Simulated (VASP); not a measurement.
# Zn2CuAs2O8 (P-1) in VASP: single point with r2SCAN

Aim: the single point of Zn2CuAs2O8 with r2SCAN.

Everything below comes from runs of VASP 6.6.1. Logs are shortened: lines on timing, memory, paths and dates and some standing lists are left out, and cuts for length are marked.

### 1 The cell of the first run

The typed cell holds 13 atoms: a = 4.913 Å, b = 6.276 Å, c = 4.997 Å, α = 116.76°, β = 111.31°, γ = 79.01°.

### 2 Single point, r2SCAN

File POSCAR:

```
Zn2CuAs2O8
1.0
    4.8988588955      0.3259201336      0.1878669329
    0.7941082380      6.2214960449     -0.2211421931
   -1.8590095298     -1.8819013595      4.2399801716
As Zn Cu O
2 2 1 8
Direct
    0.8771094771      0.2764727296      0.1332258919
    0.1228905229      0.7235272704      0.8667741081
    0.2611345021      0.1349436750      0.6873683788
    0.7388654979      0.8650563250      0.3126316212
    0.5000000000      0.5000000000      0.5000000000
    0.6824522226      0.0919203883      0.7760752190
    0.3175477774      0.9080796117      0.2239247810
    0.1955148653      0.3210959611      0.1144765851
    0.8044851347      0.6789040389      0.8855234149
    0.7009262055      0.5403590581      0.2737233817
    0.2990737945      0.4596409419      0.7262766183
    0.8623063270      0.1713849700      0.3855743392
    0.1376936730      0.8286150300      0.6144256608
```

File INCAR.step1:

```
ALGO     = Normal         # electronic algorithm
EDIFF    = 1E-4           # SCF threshold, eV
ENCUT    = 520            # plane-wave cutoff, eV
GGA      = PE             # functional
ISMEAR   = 0              # smearing method
LASPH    = T              # aspherical terms in the spheres
LCHARG   = F              # write CHGCAR
LREAL    = F              # projectors in reciprocal space
LWAVE    = T              # write WAVECAR
NBANDS   = 58             # bands
NELM     = 60             # most SCF steps
PREC     = Accurate       # precision mode
SIGMA    = 0.1263         # smearing width, eV
```

File INCAR.step2:

```
ALGO     = Normal         # electronic algorithm
EDIFF    = 1E-6           # SCF threshold, eV
ENCUT    = 520            # plane-wave cutoff, eV
ISIF     = 2              # what is computed and relaxed
ISMEAR   = 0              # smearing method
ISTART   = 1            
LASPH    = T              # aspherical terms in the spheres
LCHARG   = F              # write CHGCAR
LMIXTAU  = T            
LREAL    = F              # projectors in reciprocal space
LWAVE    = F              # write WAVECAR
METAGGA  = R2SCAN         # meta-GGA
NBANDS   = 58             # bands
NELM     = 60             # most SCF steps
PREC     = Accurate       # precision mode
SIGMA    = 0.1263         # smearing width, eV
```

File KPOINTS:

```
Automatic mesh
0
Gamma
  4 3 4
  0.5 0 0
```

Potentials or basis: VASP PAW PBE potentials, release 64 (As, Zn, Cu, O).

Started as:

```console
> cat potpaw_PBE.64/As/POTCAR potpaw_PBE.64/Zn/POTCAR potpaw_PBE.64/Cu/POTCAR potpaw_PBE.64/O/POTCAR > POTCAR
> cp INCAR.step1 INCAR
> mpirun -np 1 vasp_std > vasp.out
> cp INCAR.step2 INCAR
> mpirun -np 1 vasp_std > vasp.out
```

OUTCAR:

```text
EDIFF = 1E-6
   ENCUT = 520
   ISIF = 2
   ISMEAR = 0
   ISTART = 1
   LASPH = T
   LREAL = F
   METAGGA = R2SCAN
   NELM = 60
   PREC = Accurate

 ion  position               nearest neighbor table
   1  0.877  0.276  0.133-   6 1.66   8 1.68  10 1.68  12 1.69   5 2.81
   2  0.123  0.724  0.867-   7 1.66   9 1.68  11 1.68  13 1.69   5 2.81
   3  0.261  0.135  0.687-   6 1.94  13 1.96  11 2.00   8 2.03  12 2.04   7 2.19   4 2.88
   4  0.739  0.865  0.313-   7 1.94  12 1.96  10 2.00   9 2.03  13 2.04   6 2.19   3 2.88
   5  0.500  0.500  0.500-  10 1.87  11 1.87   8 1.95   9 1.95   1 2.81   2 2.81
   6  0.682  0.092  0.776-   1 1.66   3 1.94   4 2.19
   7  0.318  0.908  0.224-   2 1.66   4 1.94   3 2.19
   8  0.196  0.321  0.114-   1 1.68   5 1.95   3 2.03
   9  0.804  0.679  0.886-   2 1.68   5 1.95   4 2.03
  10  0.701  0.540  0.274-   1 1.68   5 1.87   4 2.00
  11  0.299  0.460  0.726-   2 1.68   5 1.87   3 2.00
  12  0.862  0.171  0.386-   1 1.69   4 1.96   3 2.04
  13  0.138  0.829  0.614-   2 1.69   3 1.96   4 2.04

  LATTYP: Found a triclinic cell.
 ALAT       =     7.1954208877
 B/A-ratio  =     1.5602169917
 C/A-ratio  =     0.7771252386
 COS(alpha) =     0.0070157066
 COS(beta)  =     0.5831313706
 COS(gamma) =     0.7653240237

  Lattice vectors:

 A1 = (  -4.1047506575,   5.8955759113,  -0.4090091260)
 A2 = (  -0.2707930538,  10.5610907303,   3.7976957854)
 A3 = (  -3.0398493657,   1.5559812259,  -4.4278471045)

Analysis of symmetry for initial positions (statically):
=====================================================================
 Subroutine PRICEL returns:
 Original cell was already a primitive cell.

 Routine SETGRP: Setting up the symmetry group for a
 triclinic supercell.

 Subroutine GETGRP returns: Found  2 space group operations
 (whereof  2 operations were pure point group operations)
 out of a pool of  2 trial point group operations.

The static configuration has the point symmetry S_2 .

Analysis of symmetry for dynamics (positions and initial velocities):
=====================================================================
 Subroutine PRICEL returns:
 Original cell was already a primitive cell.

 Routine SETGRP: Setting up the symmetry group for a
 triclinic supercell.

 Subroutine GETGRP returns: Found  2 space group operations
 (whereof  2 operations were pure point group operations)
[... 135 lines left out ...]
   NUPDOWN=      -1.0000    fix difference up-down
   EMIN   =  10.00;   EMAX   =-10.00  energy-range for DOS
   EFERMI =   0.00;   METHOD = LEGACY
   ISMEAR =     0;   SIGMA  =   0.13  broadening in eV -4-tet -1-fermi 0-gaus
   EFERMI_NEDOS =   21; number of points for ismear=-14 and -15
   IALGO  =     38    algorithm
   IMIX   =      4    mixing-type and parameters
     AMIX     =   0.40;   BMIX     =  1.00
     AMIX_MAG =   1.60;   BMIX_MAG =  1.00
  volume/ion in A,a.u.               =       9.86        66.51
  Fermi-wavevector in a.u.,A,eV,Ry     =   1.471296  2.780347 29.452711  2.164713
  Thomas-Fermi vector in A             =   2.586449
   LORBIT       =      0    0 simple, 1 ext, 2 COOP (PROOUT), +10 PAW based schemes
   METAGGA = R2SCAN    functional components
   LHFCALC =     F    Hartree Fock is set to
   AEXX    =    0.0000 exact exchange contribution
   IVDW    =     0    specifies the selected vdW correction
   LEPSILON=     F    determine dielectric tensor
   LRPA    =     F    only Hartree local field effects (RPA)
 non-spin polarized calculation
 Gauss-broadening in eV      SIGMA  =   0.13
  energy-cutoff  :      520.00
  volume of cell :      128.12
 maximum number of plane-waves:      3462
 NGX is ok and might be reduce to    40
   NGX = 19   NGY = 23   NGZ = 19

 number of electron      93.0000002 magnetization

 Free energy of the ion-electron system (eV)
  ---------------------------------------------------
  ext. energy  EPLUGINS =         0.00000000
  ---------------------------------------------------
  free energy    TOTEN  =      -121.96768776 eV

  energy without entropy =     -121.92358370  energy(sigma->0) =     -121.94563573

 E-fermi :   4.8740     XC(G=0): -12.2780

 val. band max:        4.8668452786   @ k =  -0.3750   0.3333   0.2500
 cond. band min:       4.8763475142   @ k =   0.3750   0.0000  -0.0000
 fundamental gap:      0.0095022356
 Fermi energy:         4.8739776176

 k-point     1 :       0.1250    0.0000   -0.0000
  band No.  band energies     occupation
      1     -18.7360      2.00000
      2     -17.6121      2.00000
      3     -16.1816      2.00000
      4     -16.0717      2.00000
      5     -15.9148      2.00000
      6     -15.7445      2.00000
[... 1453 lines left out ...]
     57      13.5354      0.00000
     58      14.0320      0.00000

------------------------ aborting loop because EDIFF is reached ----------------------------------------

  FORCE on cell =-STRESS in cart. coord.  units (eV):
  Direction    XX          YY          ZZ          XY          YZ          ZX
  --------------------------------------------------------------------------------------
  -------------------------------------------------------------------------------------
  Total       18.3735276     17.8432100     18.1274137      0.3766140      0.1855227     -0.1387488
  in kB      229.7715330    223.1396067    226.6937373      4.7097749      2.3200676     -1.7351336
  external PRESSURE =     226.5349590 kB  Pullay stress =       0.0000000 kB

 VOLUME and BASIS-vectors are now :
 -----------------------------------------------------------------------------
  energy-cutoff  :      520.00
  volume of cell :      128.12
      direct lattice vectors                 reciprocal lattice vectors
     4.898858896  0.325920134  0.187866933     0.202649480 -0.023071854  0.078610830
     0.794108238  6.221496045 -0.221142193    -0.013545754  0.164851690  0.067229780
    -1.859009530 -1.881901360  4.239980172    -0.009685582  0.009620352  0.235873501

 POSITION                                       TOTAL-FORCE (eV/Angst)
 -----------------------------------------------------------------------------------
      4.26872      1.75522      0.66852         0.076994     -0.003778      0.066821
     -0.43476      2.91029      3.53819        -0.076994      0.003778     -0.066821
      0.10860     -0.36890      2.93365         0.014660     -0.004049      0.008994
      3.72536      5.03441      1.27306        -0.014660      0.004049     -0.008994
      1.91698      2.33276      2.10335         0.000000     -0.000000      0.000000
      1.97350     -0.66619      3.39843        -0.048848     -0.148555     -0.340256
      1.86046      5.33170      0.80828         0.048848      0.148555      0.340256
      0.99997      1.84599      0.45110         0.322533      0.090042     -0.009305
      2.83399      2.81953      3.75560        -0.322533     -0.090042      0.009305
      3.35399      3.07517      1.17277        -0.130852      0.267929      0.077793
      0.47997      1.59035      3.03394         0.130852     -0.267929     -0.077793
      3.64363      0.62170      1.75893        -0.136633     -0.158204      0.184362
      0.19033      4.04381      2.44778         0.136633      0.158204     -0.184362
 -----------------------------------------------------------------------------------
    total drift:                               -0.000000     -0.000000      0.000000

  FREE ENERGIE OF THE ION-ELECTRON SYSTEM (eV)
  ---------------------------------------------------
  free  energy   TOTEN  =      -121.9676877578 eV

  energy  without entropy=     -121.9235836967  energy(sigma->0) =     -121.94563573
```

OUTCAR.step1:

```text
EDIFF = 1E-4
   ENCUT = 520
   GGA = PE
   ISMEAR = 0
[... 1731 lines left out ...]
      3.35399      3.07517      1.17277        -0.444659      0.774262      0.209571
      0.47997      1.59035      3.03394         0.444659     -0.774262     -0.209571
      3.64363      0.62170      1.75893        -0.442188     -0.469306      0.596848
      0.19033      4.04381      2.44778         0.442188      0.469306     -0.596848
 -----------------------------------------------------------------------------------
    total drift:                               -0.000000     -0.000000      0.000000

  FREE ENERGIE OF THE ION-ELECTRON SYSTEM (eV)
  ---------------------------------------------------
  free  energy   TOTEN  =       -67.7562533405 eV

  energy  without entropy=      -67.7128251216  energy(sigma->0) =      -67.73453923
```

OSZICAR.step1:

```text
N       E                     dE             d eps       ncg     rms          rms(c)
DAV:   1     0.121763803348E+04    0.12176E+04   -0.43315E+04  2802   0.207E+03
DAV:   2     0.123667978211E+03   -0.10940E+04   -0.10202E+04  2984   0.561E+02
DAV:   3    -0.690042910405E+02   -0.19267E+03   -0.18707E+03  3166   0.230E+02
DAV:   4    -0.813416298940E+02   -0.12337E+02   -0.12120E+02  3528   0.617E+01
DAV:   5    -0.817884841200E+02   -0.44685E+00   -0.44391E+00  3672   0.118E+01    0.309E+01
DAV:   6    -0.727857557534E+02    0.90027E+01   -0.16001E+02  4856   0.113E+02    0.184E+01
DAV:   7    -0.676050400071E+02    0.51807E+01   -0.29418E+01  4000   0.148E+02    0.109E+01
DAV:   8    -0.677933524133E+02   -0.18831E+00   -0.56858E+00  4184   0.257E+01    0.544E+00
DAV:   9    -0.677720478104E+02    0.21305E-01   -0.90444E-01  4264   0.147E+01    0.202E+00
DAV:  10    -0.677589209917E+02    0.13127E-01   -0.18358E-01  4288   0.759E+00    0.595E-01
DAV:  11    -0.677556081611E+02    0.33128E-02   -0.20674E-02  4536   0.142E+00    0.208E-01
DAV:  12    -0.677564041768E+02   -0.79602E-03   -0.96713E-03  4000   0.686E-01    0.190E-01
DAV:  13    -0.677561941182E+02    0.21006E-03   -0.84599E-04  3760   0.325E-01    0.834E-02
DAV:  14    -0.677562533405E+02   -0.59222E-04   -0.93911E-04  3992   0.193E-01
   1 F= -.67756253E+02 E0= -.67734539E+02  d E =-.434282E-01
```

Wall time 14 min (1 thread of Intel Xeon Platinum 8259CL at 2.50GHz (Skylake/Cascade Lake), shared host); peak memory 0.39 GiB.

Results:

| Item | Value |
| --- | --- |
| Free energy | -121.9677 eV |
| Pressure | 22.7 GPa |
| Largest force | 0.374 eV/Å |
| Band gap on the k mesh | zero (an odd number of electrons rules out a gap without spin polarisation) |

Forces in eV/Å, atoms in the order of the input:
```
As   0.077 -0.004  0.067
As  -0.077  0.004 -0.067
Zn   0.015 -0.004  0.009
Zn  -0.015  0.004 -0.009
Cu   0.000  0.000  0.000
O   -0.049 -0.149 -0.340
O    0.049  0.149  0.340
O    0.323  0.090 -0.009
O   -0.323 -0.090  0.009
O   -0.131  0.268  0.078
O    0.131 -0.268 -0.078
O   -0.137 -0.158  0.184
O    0.137  0.158 -0.184
```

Stress tensor (GPa, compression positive):
```
22.98  0.47 -0.17
 0.47 22.31  0.23
-0.17  0.23 22.67
```

Levels at points of the mesh, in eV from the Fermi level:
| k point | band 44 | band 45 | band 46 | band 47 | band 48 | band 49 |
| --- | --- | --- | --- | --- | --- | --- |
| (0.12, 0.00, 0.00) | -1.90 | -1.74 | -1.15 | 0.18 | 2.07 | 4.65 |

Caveat: the k points lie up to 0.37 Å⁻¹ apart, too coarse for converged energies and pressures of a metal; the PAW data sets were made with another functional, which shifts forces and pressure a little; an odd number of electrons without spin polarisation forces a metal; a magnetic or distorted state may lie lower; semilocal functionals often make such compounds metallic where correlation or magnetic order opens a gap, which also shifts bond lengths. With open d or f shells a metallic result of r2SCAN can be an artefact of self-interaction; +U or a hybrid may open a gap.
